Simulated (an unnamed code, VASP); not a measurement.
# NaH in two plane-wave programs, part 2 of 2

Aim: how closely do two programs agree when they are given the same cell, functional and k mesh? The cell is a member of a volume series, scaled by 0.985 from a relaxed one, so a pressure remains.

VASP 6.6.1 and the unnamed code.

So far. Step 6 (unnamed code: single point, PBEsol, volume scaled by 1.015): The run ends at a pressure of -0.33 GPa.

## (9) VASP: single point, r2SCAN, volume scaled by 0.985

Level of this step: r2SCAN; plane waves and PAW (Na_pv, H) (VASP).

A single point gives forces, pressure and levels at one fixed geometry, so differences don't come from the geometry; what else differs is listed under the comparison. The cell compared in this pair holds 26.82 Å³, against 27.89 Å³ for the pair before.

The input asks for a relaxation, which ended at its first step since no free force or stress exceeded the threshold; so it serves as a single point.

File INCAR:

```
SYSTEM = NaH
PREC = Accurate
ENCUT = 500
EDIFF = 1E-06
NELM = 100
ISMEAR = 0
SIGMA = 0.03
LREAL = .FALSE.
ALGO = Normal
METAGGA = R2SCAN
LASPH = .TRUE.
NBANDS = 10
LORBIT = 11
LWAVE = .FALSE.
LCHARG = .FALSE.
KPAR = 4
IBRION = 2
NSW = 30
ISIF = 4
EDIFFG = -0.01
```

File POSCAR:

```
NaH
1.0
    0.0000000000      2.3757672137      2.3757672137
    2.3757672137      0.0000000000      2.3757672137
    2.3757672137      2.3757672137      0.0000000000
Na H
1 1
Direct
    0.0000000000      0.0000000000      0.0000000000
    0.5000000000      0.5000000000      0.5000000000
```

File KPOINTS:

```
Automatic mesh
0
Gamma
8 8 8
0 0 0
```

Potentials, in the order of the species: Na_pv and H (PBE family, release 64).

The run is started by

```console
mpirun -np 4 vasp_std
```

Numbers of over 12 decimals in the logs are rounded to 6 here.

Log:

```text
[banner, memory and clock lines left out]
running    4 mpi-ranks, on    1 nodes
[...]
[... a notice as in an earlier step ...]

 LDA part: xc-table for (None), standard interpolation
 POSCAR, INCAR and KPOINTS ok, starting setup
[...]
entering main loop
       N       E                     dE             d eps       ncg     rms          rms(c)
DAV:   1     0.243518186285E+02    0.24352E+02   -0.47156E+03   580   0.829E+02
DAV:   2    -0.758682723453E+01   -0.31939E+02   -0.31688E+02   598   0.168E+02
DAV:   3    -0.840184016933E+01   -0.81501E+00   -0.81443E+00   746   0.293E+01
DAV:   4    -0.840653171579E+01   -0.46915E-02   -0.46911E-02   676   0.212E+00
[...]
DAV:  12    -0.760192231785E+01   -0.14467E-04   -0.28383E-07   640   0.662E-03    0.836E-04
DAV:  13    -0.760192346325E+01   -0.11454E-05   -0.98257E-08   326   0.505E-03    0.383E-04
DAV:  14    -0.760192385315E+01   -0.38991E-06   -0.57587E-09   322   0.720E-04
   1 F= -.76019239E+01 E0= -.76019239E+01  d E =-.760192E+01
[...]
reached required accuracy - stopping structural energy minimisation
```

Hardware: 4 MPI ranks of Intel Xeon 6975P-C (Granite Rapids), shared host.

From OUTCAR (step 9):

```text
  Total        0.0772432      0.0772432      0.0772432      0.0000000      0.0000000      0.0000000
  in kB        4.6145502      4.6145502      4.6145502      0.0000000      0.0000000      0.0000000
  external PRESSURE =       4.6145502 kB  Pullay stress =       0.0000000 kB

 POSITION                                       TOTAL-FORCE (eV/Angst)
 -----------------------------------------------------------------------------------
      0.00000      0.00000      0.00000         0.000000      0.000000      0.000000
      2.37577      2.37577      2.37577        -0.000000     -0.000000     -0.000000
 -----------------------------------------------------------------------------------
    total drift:                               -0.000000     -0.000000     -0.000000

  FREE ENERGIE OF THE ION-ELECTRON SYSTEM (eV)
  ---------------------------------------------------
  free  energy   TOTEN  =        -7.6019238532 eV

  energy  without entropy=       -7.6019238532  energy(sigma->0) =       -7.60192385

[... 2 parts as in an earlier step ...]

[... 2 further parts left out ...]
[key lines of the parts left out:]
E-fermi :  -1.1060
```

## (10) the unnamed code: single point, r2SCAN, volume scaled by 0.985

The same cell, functional, mesh and smearing now go to the unnamed code, which takes its cutoff from its data sets.

The cell is a member of a volume series, scaled by 0.985 from a relaxed one, so a pressure remains.

File input.yaml:

```yaml
crystal:
  lattice:
    - [0.0, 2.37576721, 2.37576721]
    - [2.37576721, 0.0, 2.37576721]
    - [2.37576721, 2.37576721, 0.0]
  atoms:
    - { symbol: Na, position: [0.0, 0.0, 0.0] }
    - { symbol: H, position: [0.5, 0.5, 0.5] }
hamiltonian:
  xc: r2scan
  pseudopotentials: { kind: paw }
kpoints:
  mp_grid: { grid: [8, 8, 8] }
scf:
  occupations: { method: gaussian, width: 0.03 }
  n_extra_bands: 4
output:
  forces: true
  stress: true
  eigenvalues: true
```

The run is started by

```console
dft run input.yaml --threads 2 --pin off --max-ram 4608MiB --backend cpu --events-out ev --progress --plain --runs-dir out
```

Log:

```text
[...]
Crystal: 2 atoms, lattice volume = 26.819 Å³
Basis set: ecut = 500 eV, 701 PW (Γ), exchange–correlation on 100×100×100 points (64 copies of the dense FFT grid, shifted against one another)
Bands: 9, of which v1, the nominal top of the filled ones, is band 5 counted from 1 (4 counted from 0)
Symmetry: 48 space group operations
[...]
k-points: 29 of 512
[...]
Free energy (F): -1505.134718 eV
[...]
Internal energy: -1505.134718 eV  (E = F + TS)
E sigma→0 (E₀):  -1505.134718 eV
Fermi energy:    2.988003 eV
[...]
--- Stress (GPa, compression-positive) ---
        0.699237      -0.000000      -0.000000
       -0.000000       0.699237      -0.000000
       -0.000000       0.000000       0.699237
  P = ⅓ Tr σ = 0.6992 GPa (6.992 kbar)
--- Band table (eV; the first three rows and the last of 29) ---
[...]
[key lines of the parts left out:]
SCF converged after 6 iterations
```

Elapsed: 1.8 s, on 2 threads of Arm Neoverse N1, shared host; peak memory 0.3 GiB.

The run ends at a pressure of 0.70 GPa.

## (11) Comparison

What differs besides the data sets and the points named for the pairs above, as far as they apply: VASP keeps PBE cores, the unnamed code makes them for the functional. Total energies have different zeros and are not compared.

Compared:

| quantity | unnamed code | VASP | difference |
| --- | --- | --- | --- |
| pressure (GPa) | 0.70 | 0.46 | +0.24 |
| gap on the k mesh (eV) | 4.450 | 4.460 | -0.010 |

A gap on the mesh is an upper bound, since the band edges may lie between its points.

## (12) What the set-up changes

Further runs change the set-up of one program: the unnamed code's method, potentials or start, or VASP's data sets, cutoff or form of LDA. The table gives the unnamed code less VASP for each quantity, since a change that brings one quantity closer may part another.

| run | pressure (GPa) | gap on the k mesh (eV) |
| --- | --- | --- |
| as above | 0.24 | -0.0099 |
| unnamed code's all-electron LAPW method | 0.21 | -0.0083 |

The further unnamed-code run took 5.4 s on 2 threads of Arm Neoverse N1, shared host.

## (13) Results

```json
{
 "difference in gap on the k mesh (single point, PBEsol, volume scaled by 0.985)": "0.0026 eV",
 "difference in gap on the k mesh (single point, PBEsol, volume scaled by 1.015)": "0.0025 eV",
 "difference in gap on the k mesh (single point, r2SCAN, volume scaled by 0.985)": "-0.0099 eV"
}
```

**Reading.** The difference in gap on the k mesh is -0.0099 eV (single point, r2SCAN, volume scaled by 0.985), within the 0.08 eV picked in this series as the mark of a large difference. For single point, PBEsol, volume scaled by 1.015, no further run moves any of the tabulated differences by more than a quarter of its size. For single point, r2SCAN, volume scaled by 0.985, no further run moves any of the tabulated differences by more than a quarter of its size. 2 further runs of this series are not shown here. Such differences can come from data sets, numerical settings and the points named under the comparisons, not from the functional's error against experiment.

[Lines on the potential files, build, host, timing and source positions are cut from VASP's logs without a mark.]

[Logs are printed without paths, hosts, clocks, repeated set-up lines and the standing remarks that a program may print on its own settings, such as how far it seeks lower states.]

[Hosts, paths, dates, database ids (printed as entryN), source tags and the programs' standing remarks are cut or masked in the printed files.]
